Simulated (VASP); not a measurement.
# AlInSb2 (P1) in VASP: relaxation of cell and atoms with PBEsol

Aim: the relaxation of cell and atoms of AlInSb2 with PBEsol.

All numbers are computed with VASP 6.6.1; they aren't measurements. Logs are shortened: lines on timing, memory, paths and dates and some standing lists are left out, and cuts for length are marked.

**1. The cell of the first run**

The typed cell holds 8 atoms: a = 8.823 Å, b = 4.470 Å, c = 6.301 Å, α = 90.46°, β = 91.15°, γ = 90.34°.

**2. Relaxation of cell and atoms, PBEsol**

The input, INCAR:

```
PREC     = Accurate       # precision mode
ENCUT    = 500            # plane-wave cutoff, eV
EDIFF    = 1E-7           # SCF threshold, eV
ISMEAR   = -1             # smearing method
SIGMA    = 0.05           # smearing width, eV
LREAL    = False          # projectors in reciprocal space
LASPH    = True           # aspherical terms in the spheres
NELM     = 120            # most SCF steps
ALGO     = Normal         # electronic algorithm
ISIF     = 3              # what is computed and relaxed
LWAVE    = False          # write WAVECAR
LCHARG   = False          # write CHGCAR
GGA      = PS             # functional
IBRION   = 2              # ionic algorithm
NSW      = 100            # ionic steps
EDIFFG   = -0.01          # ionic threshold
GGA_COMPAT= False        
NELMIN   = 4
```

The input, KPOINTS:

```
Automatic mesh
0
Gamma
  2 4 4
```

The input, POSCAR:

```
AlInSb2
1.0
    8.8222952193     -0.0267895101     -0.0893313446
   -0.0133947551      4.4696307946     -0.0181907369
   -0.0629574854     -0.0256403407      6.3011139188
Al In Sb
2 2 4
Direct
    0.0151186086     -0.0133861355      0.0187370316
    0.4724821155      0.0452272497      0.0621435316
    0.2650230800      0.5423455820      0.5273805198
    0.7795820521      0.4921929435      0.5098010961
    0.0192933414      0.5474408579      0.2528842457
    0.2558493516     -0.0187686384      0.7950185250
    0.4972075103      0.5460157119      0.1985989948
    0.7442329350     -0.0520416409      0.7924128326
```

Potentials or basis: VASP PAW PBE potentials, release 64 (Al, In_d, Sb).

Launch:

```console
> cat potpaw_PBE.64/Al/POTCAR potpaw_PBE.64/In_d/POTCAR potpaw_PBE.64/Sb/POTCAR > POTCAR
> mpirun -np 1 vasp_std > vasp.out
```

OUTCAR:

```text
PREC = Accurate
   ENCUT = 500
   EDIFF = 1E-7
   ISMEAR = -1
   LREAL = False
   LASPH = True
   NELM = 120
   ISIF = 3
   GGA = PS
   IBRION = 2
   NSW = 100
   EDIFFG = -0.01
   NELMIN = 4

 ion  position               nearest neighbor table
   1  0.015  0.987  0.019-   5 2.47   6 2.57   8 2.76   5 2.90
   2  0.472  0.045  0.062-   7 2.40   7 2.41   6 2.53   8 3.00
   3  0.265  0.542  0.527-   6 2.58   5 2.75   7 2.94   6 3.04
   4  0.780  0.492  0.510-   5 2.70   8 2.72   8 3.04   7 3.15
   5  0.019  0.547  0.253-   1 2.47   4 2.70   3 2.75   1 2.90
   6  0.256  0.981  0.795-   2 2.53   1 2.57   3 2.58   3 3.04
   7  0.497  0.546  0.199-   2 2.40   2 2.41   3 2.94   4 3.15
   8  0.744  0.948  0.792-   4 2.72   1 2.76   2 3.00   4 3.04

  LATTYP: Found a triclinic cell.
 ALAT       =     7.6961032041
 B/A-ratio  =     0.5807728617
 C/A-ratio  =     1.4221036657
 COS(alpha) =     0.0001615979
 COS(beta)  =     0.4847869834
 COS(gamma) =     0.5741337073

  Lattice vectors:

 A1 = (  -0.0763522405,   4.4439904539,   6.2829231819)
 A2 = (  -0.0133947551,   4.4696307946,  -0.0181907369)
 A3 = (  -8.8852527047,   0.0011491694,   6.3904452634)

Analysis of symmetry for initial positions (statically):
=====================================================================
 Subroutine PRICEL returns:
 Original cell was already a primitive cell.

 Routine SETGRP: Setting up the symmetry group for a
 triclinic supercell.

 Subroutine GETGRP returns: Found  1 space group operations
 (whereof  1 operations were pure point group operations)
 out of a pool of  2 trial point group operations.

The static configuration has the point symmetry C_1 .

Analysis of symmetry for dynamics (positions and initial velocities):
=====================================================================
 Subroutine PRICEL returns:
 Original cell was already a primitive cell.

 Routine SETGRP: Setting up the symmetry group for a
 triclinic supercell.

 Subroutine GETGRP returns: Found  1 space group operations
 (whereof  1 operations were pure point group operations)
 out of a pool of  2 trial point group operations.

The dynamic configuration has the point symmetry C_1 .

 Subroutine INISYM returns: Found  1 space group operations
 (whereof  1 operations are pure point group operations),
 and found     1 'primitive' translations

----------------------------------------------------------------------------------------

                                     Primitive cell

  volume of cell :     248.4365

  direct lattice vectors                    reciprocal lattice vectors
     8.822295219 -0.026789510 -0.089331345     0.113361717  0.000344342  0.001134053
    -0.013394755  4.469630795 -0.018190737     0.000688684  0.223737923  0.000917310
    -0.062957485 -0.025640341  6.301113919     0.001609125  0.000650793  0.158720824

  length of vectors
     8.822788148  4.469687882  6.301480595     0.113367912  0.223740864  0.158730315

  position of ions in fractional coordinates (direct lattice)
     0.015118609  0.986613865  0.018737032
     0.472482116  0.045227250  0.062143532
     0.265023080  0.542345582  0.527380520
     0.779582052  0.492192944  0.509801096
     0.019293341  0.547440858  0.252884246
     0.255849352  0.981231362  0.795018525
     0.497207510  0.546015712  0.198598995
     0.744232935  0.947958359  0.792412833

  ion indices of the primitive-cell ions
   primitive index   ion index
                 1           1
                 2           2
                 3           3
                 4           4
                 5           5
                 6           6
                 7           7
                 8           8

----------------------------------------------------------------------------------------

 KPOINTS: Automatic mesh

Automatic generation of k-mesh.
 Grid dimensions read from file:
 generate k-points for:    2    4    4

 Generating k-lattice:

  Cartesian coordinates                     Fractional coordinates (reciprocal lattice)
     0.056680858  0.000172171  0.000567027     0.500000000  0.000000000  0.000000000
     0.000172171  0.055934481  0.000229327     0.000000000  0.250000000 -0.000000000
     0.000402281  0.000162698  0.039680206     0.000000000  0.000000000  0.250000000

  Length of vectors
     0.056683956  0.055935216  0.039682579

  Shift w.r.t. Gamma in fractional coordinates (k-lattice)
     0.000000000  0.000000000  0.000000000

 Subroutine IBZKPT returns following result:
 ===========================================

 Found     20 irreducible k-points:

 Following reciprocal coordinates:
            Coordinates               Weight
  0.000000  0.000000  0.000000      1.000000
  0.500000 -0.000000 -0.000000      1.000000
  0.000000  0.250000  0.000000      2.000000
  0.500000  0.250000 -0.000000      2.000000
  0.000000  0.500000  0.000000      1.000000
  0.500000  0.500000 -0.000000      1.000000
[... 12 lines left out ...]
  0.000000  0.500000  0.500000      1.000000
  0.500000  0.500000  0.500000      1.000000
   k-points           NKPTS =     20   k-points in BZ     NKDIM =     20   number of bands    NBANDS=     31
   number of dos      NEDOS =    301   number of ions     NIONS =      8
   total plane-waves  NPLWV = 110592
   dimension x,y,z NGX =    64 NGY =   36 NGZ =   48
   dimension x,y,z NGXF=   128 NGYF=   72 NGZF=   96
   ions per type =               2   2   4
   NGX,Y,Z   is equivalent  to a cutoff of  12.06, 13.39, 12.66 a.u.
   NGXF,Y,Z  is equivalent  to a cutoff of  24.12, 26.78, 25.33 a.u.
 SYSTEM =  unknown system
   PREC   = accura    normal or accurate (medium, high low for compatibility)
   ISTART =      0    job   : 0-new  1-cont  2-samecut
   ICHARG =      2    charge: 1-file 2-atom 10-const
   ISPIN  =      1    spin polarized calculation?
   LNONCOLLINEAR =      F non collinear calculations
   LSORBIT =      F    spin-orbit coupling
   LASPH  =      T    aspherical Exc in radial PAW
   ENCUT  =  500.0 eV  36.75 Ry    6.06 a.u.  16.09  8.15 11.49*2*pi/ulx,y,z
   NELM   =    120;   NELMIN=  4; NELMDL= -5     # of ELM steps
   EDIFF  = 0.1E-06   stopping-criterion for ELM
   LREAL  =      F    real-space projection
   EDIFFG = -.1E-01   stopping-criterion for IOM
   NSW    =    100    number of steps for IOM
   IBRION =      2    ionic relax: 0-MD 1-quasi-New 2-CG
   NFREE  =      1    steps in history (QN), initial steepest desc. (CG)
   ISIF   =      3    stress and relaxation
   ISYM   =      2    0-nonsym 1-usesym 2-fastsym
   POTIM  = 0.5000    time-step for ionic-motion
   TEBEG  =    0.0;   TEEND  =   0.0 temperature during run
   PSTRESS=    0.0 pullay stress
   NELECT =      52.0000    total number of electrons
   NUPDOWN=      -1.0000    fix difference up-down
   EMIN   =  10.00;   EMAX   =-10.00  energy-range for DOS
   EFERMI =   0.00;   METHOD = LEGACY
   ISMEAR =    -1;   SIGMA  =   0.05  broadening in eV -4-tet -1-fermi 0-gaus
   EFERMI_NEDOS =   21; number of points for ismear=-14 and -15
   IALGO  =     38    algorithm
   IMIX   =      4    mixing-type and parameters
     AMIX     =   0.40;   BMIX     =  1.00
     AMIX_MAG =   1.60;   BMIX_MAG =  1.00
  volume/ion in A,a.u.               =      31.05       209.57
  Fermi-wavevector in a.u.,A,eV,Ry     =   0.972010  1.836833 12.854836  0.944804
  Thomas-Fermi vector in A             =   2.102274
   LORBIT       =      0    0 simple, 1 ext, 2 COOP (PROOUT), +10 PAW based schemes
   GGA     = PS    functional components
   LHFCALC =     F    Hartree Fock is set to
   AEXX    =    0.0000 exact exchange contribution
   IVDW    =     0    specifies the selected vdW correction
   LEPSILON=     F    determine dielectric tensor
   LRPA    =     F    only Hartree local field effects (RPA)
 conjugate gradient relaxation of ions
 non-spin polarized calculation
  energy-cutoff  :      500.00
  volume of cell :      248.44
 maximum number of plane-waves:      6330
   NGX = 33   NGY = 17   NGZ = 23

--------------------------------------- Ionic step        1  -------------------------------------------

 number of electron      51.9999998 magnetization

 Free energy of the ion-electron system (eV)
  ---------------------------------------------------
  ext. energy  EPLUGINS =         0.00000000
  ---------------------------------------------------
  free energy    TOTEN  =       -30.80319696 eV

  energy without entropy =      -30.79765935  energy(sigma->0) =      -30.80042815

------------------------ aborting loop because EDIFF is reached ----------------------------------------

  FORCE on cell =-STRESS in cart. coord.  units (eV):
  Direction    XX          YY          ZZ          XY          YZ          ZX
  --------------------------------------------------------------------------------------
  -------------------------------------------------------------------------------------
  Total        2.2265990     10.5528197      3.2543896     -0.0970616      1.7253949      0.8312718
  in kB       14.3594306     68.0555778     20.9876953     -0.6259545     11.1271445      5.3609071
  external PRESSURE =      34.4675679 kB  Pullay stress =       0.0000000 kB
[... 107 lines left out ...]
  FREE ENERGIE OF THE ION-ELECTRON SYSTEM (eV)
  ---------------------------------------------------
  free  energy   TOTEN  =       -32.0061826730 eV

  energy  without entropy=      -31.9995754604  energy(sigma->0) =      -32.00287907

 E-fermi :   4.6551     XC(G=0):  -8.6790

 val. band max:        4.5627654835   @ k =   0.0000   0.0000   0.0000
 cond. band min:       4.7571310211   @ k =   0.0000   0.0000   0.0000
 fundamental gap:      0.1943655377
 Fermi energy:         4.6551015054

 k-point     1 :       0.0000    0.0000    0.0000
  band No.  band energies     occupation
      1      -9.9701      2.00000
      2      -9.9681      2.00000
      3      -9.9299      2.00000
      4      -9.8811      2.00000
      5      -9.8709      2.00000
      6      -9.8369      2.00000
[... 669 lines left out ...]
     30       7.2011      0.00000
     31       7.6758      0.00000

[... ionic steps 4 to 27 ...]

--------------------------------------- Ionic step       28  -------------------------------------------

 number of electron      52.0000007 magnetization

------------------------ aborting loop because EDIFF is reached ----------------------------------------

  FORCE on cell =-STRESS in cart. coord.  units (eV):
  Direction    XX          YY          ZZ          XY          YZ          ZX
  --------------------------------------------------------------------------------------
  -------------------------------------------------------------------------------------
  Total        0.0005030      0.0250861     -0.0014910      0.0011739     -0.0212630      0.0014783
  in kB        0.0031652      0.1578552     -0.0093819      0.0073870     -0.1337983      0.0093023
  external PRESSURE =       0.0505462 kB  Pullay stress =       0.0000000 kB
[... 69 lines left out ...]
  energy  without entropy=      -32.8888478615  energy(sigma->0) =      -32.88903495

--------------------------------------- Ionic step       30  -------------------------------------------

 number of electron      52.0000006 magnetization

 Free energy of the ion-electron system (eV)
  ---------------------------------------------------
  ext. energy  EPLUGINS =         0.00000000
  ---------------------------------------------------
  free energy    TOTEN  =       -32.88924784 eV

  energy without entropy =      -32.88887188  energy(sigma->0) =      -32.88905986

 E-fermi :   4.9988     XC(G=0):  -8.7890

 val. band max:        4.7297684825   @ k =   0.0000   0.0000   0.0000
 cond. band min:       5.2340139708   @ k =   0.0000   0.0000   0.0000
 fundamental gap:      0.5042454883
 Fermi energy:         4.9987528686

 k-point     1 :       0.0000    0.0000    0.0000
  band No.  band energies     occupation
      1      -9.7052      2.00000
      2      -9.6945      2.00000
      3      -9.6652      2.00000
      4      -9.6450      2.00000
      5      -9.6448      2.00000
      6      -9.6427      2.00000
[... 704 lines left out ...]
  FREE ENERGIE OF THE ION-ELECTRON SYSTEM (eV)
  ---------------------------------------------------
  free  energy   TOTEN  =       -32.8892478442 eV

  energy  without entropy=      -32.8888718777  energy(sigma->0) =      -32.88905986

 reached required accuracy - stopping structural energy minimisation
```

It took 30 min on 1 thread of Oxide Virtual Turin-like, shared host; peak memory 0.4 GiB.

What came out:

```yaml
Free_energy: -32.8892 eV
Relaxed_volume: 31.83 Å³/atom
Relaxed_cell: a = 9.025 Å, b = 4.514 Å, c = 6.251 Å, α = 89.99°, β = 90.02°, γ = 89.99°
Space_group_after_relaxing_to_0.1_Å: P-4m2 (No. 115)
Energy_gained_by_relaxing: 260.8 meV/atom
Ionic_steps: 30
Pressure_after_relaxing: 0.0 GPa
Largest_force_after_relaxing: 0.005 eV/Å
Band_gap_on_the_k_mesh: 0.50 eV
```

Forces in eV/Å, atoms in the order of the input:
```
Al   0.004 -0.003  0.001
Al   0.001 -0.002  0.002
In  -0.002  0.002  0.000
In  -0.004 -0.001  0.000
Sb   0.004 -0.001 -0.002
Sb   0.001  0.000 -0.004
Sb  -0.003  0.001  0.000
Sb   0.000  0.005  0.002
```

Step by step:
```tsv
step	energy change (eV)	largest force (eV/Å)	pressure (GPa)	volume (Å³)
1	0.0000	3.1995	3.45	248.44
2	-1.2006	1.4352	-2.20	273.02
3	-1.2030	1.3798	-2.33	273.95
4	-1.8061	0.8231	-1.33	262.39
5	-1.9254	0.6564	-0.14	255.15
6	-1.9257	0.6199	-0.23	255.58
7	-1.9970	0.4385	0.17	252.95
8	-1.9989	0.4372	0.27	252.45
9	-2.0331	0.2050	0.03	253.65
10	-2.0382	0.2226	-0.09	254.30
11	-2.0503	0.1449	0.01	253.88
12	-2.0540	0.1511	0.12	253.47
13	-2.0587	0.1071	-0.08	254.59
14	-2.0597	0.1438	-0.22	255.39
15	-2.0627	0.1386	-0.19	255.30
16	-2.0697	0.1351	-0.12	255.02
17	-2.0764	0.1762	0.02	254.46
18	-2.0809	0.1141	0.02	254.44
19	-2.0833	0.0946	0.03	254.43
20	-2.0847	0.0537	-0.03	254.75
21	-2.0847	0.0617	-0.04	254.83
22	-2.0855	0.0298	0.00	254.62
23	-2.0855	0.0333	0.01	254.58
24	-2.0857	0.0164	0.00	254.65
25	-2.0858	0.0213	-0.01	254.71
26	-2.0859	0.0178	0.00	254.65
27	-2.0859	0.0176	0.01	254.61
28	-2.0860	0.0112	0.01	254.62
29	-2.0860	0.0128	0.00	254.63
30	-2.0861	0.0053	0.00	254.66
```

Final structure:
```xyz
8
Lattice="9.0252 -0.0012 -0.0027 0.0010 4.5136 0.0003 0.0001 0.0007 6.2514" Properties=species:S:1:pos:R:3 pbc="T T T"
Al    0.0520    0.0529    0.1227
Al    4.5658    0.0506    0.1212
In    2.3148    2.3059    3.2481
In    6.8275    2.3045    3.2466
Sb    0.0571    2.3094    1.5806
Sb    2.3090    0.0495    4.9162
Sb    4.5706    2.3072    1.5791
Sb    6.8217    0.0475    4.9135
```

Caveat: semilocal functionals underestimate gaps, and a narrow one can read as zero; the PAW data sets were made with another functional, which shifts forces and pressure a little; spin-orbit coupling is left out, which moves the levels of the heavy elements.
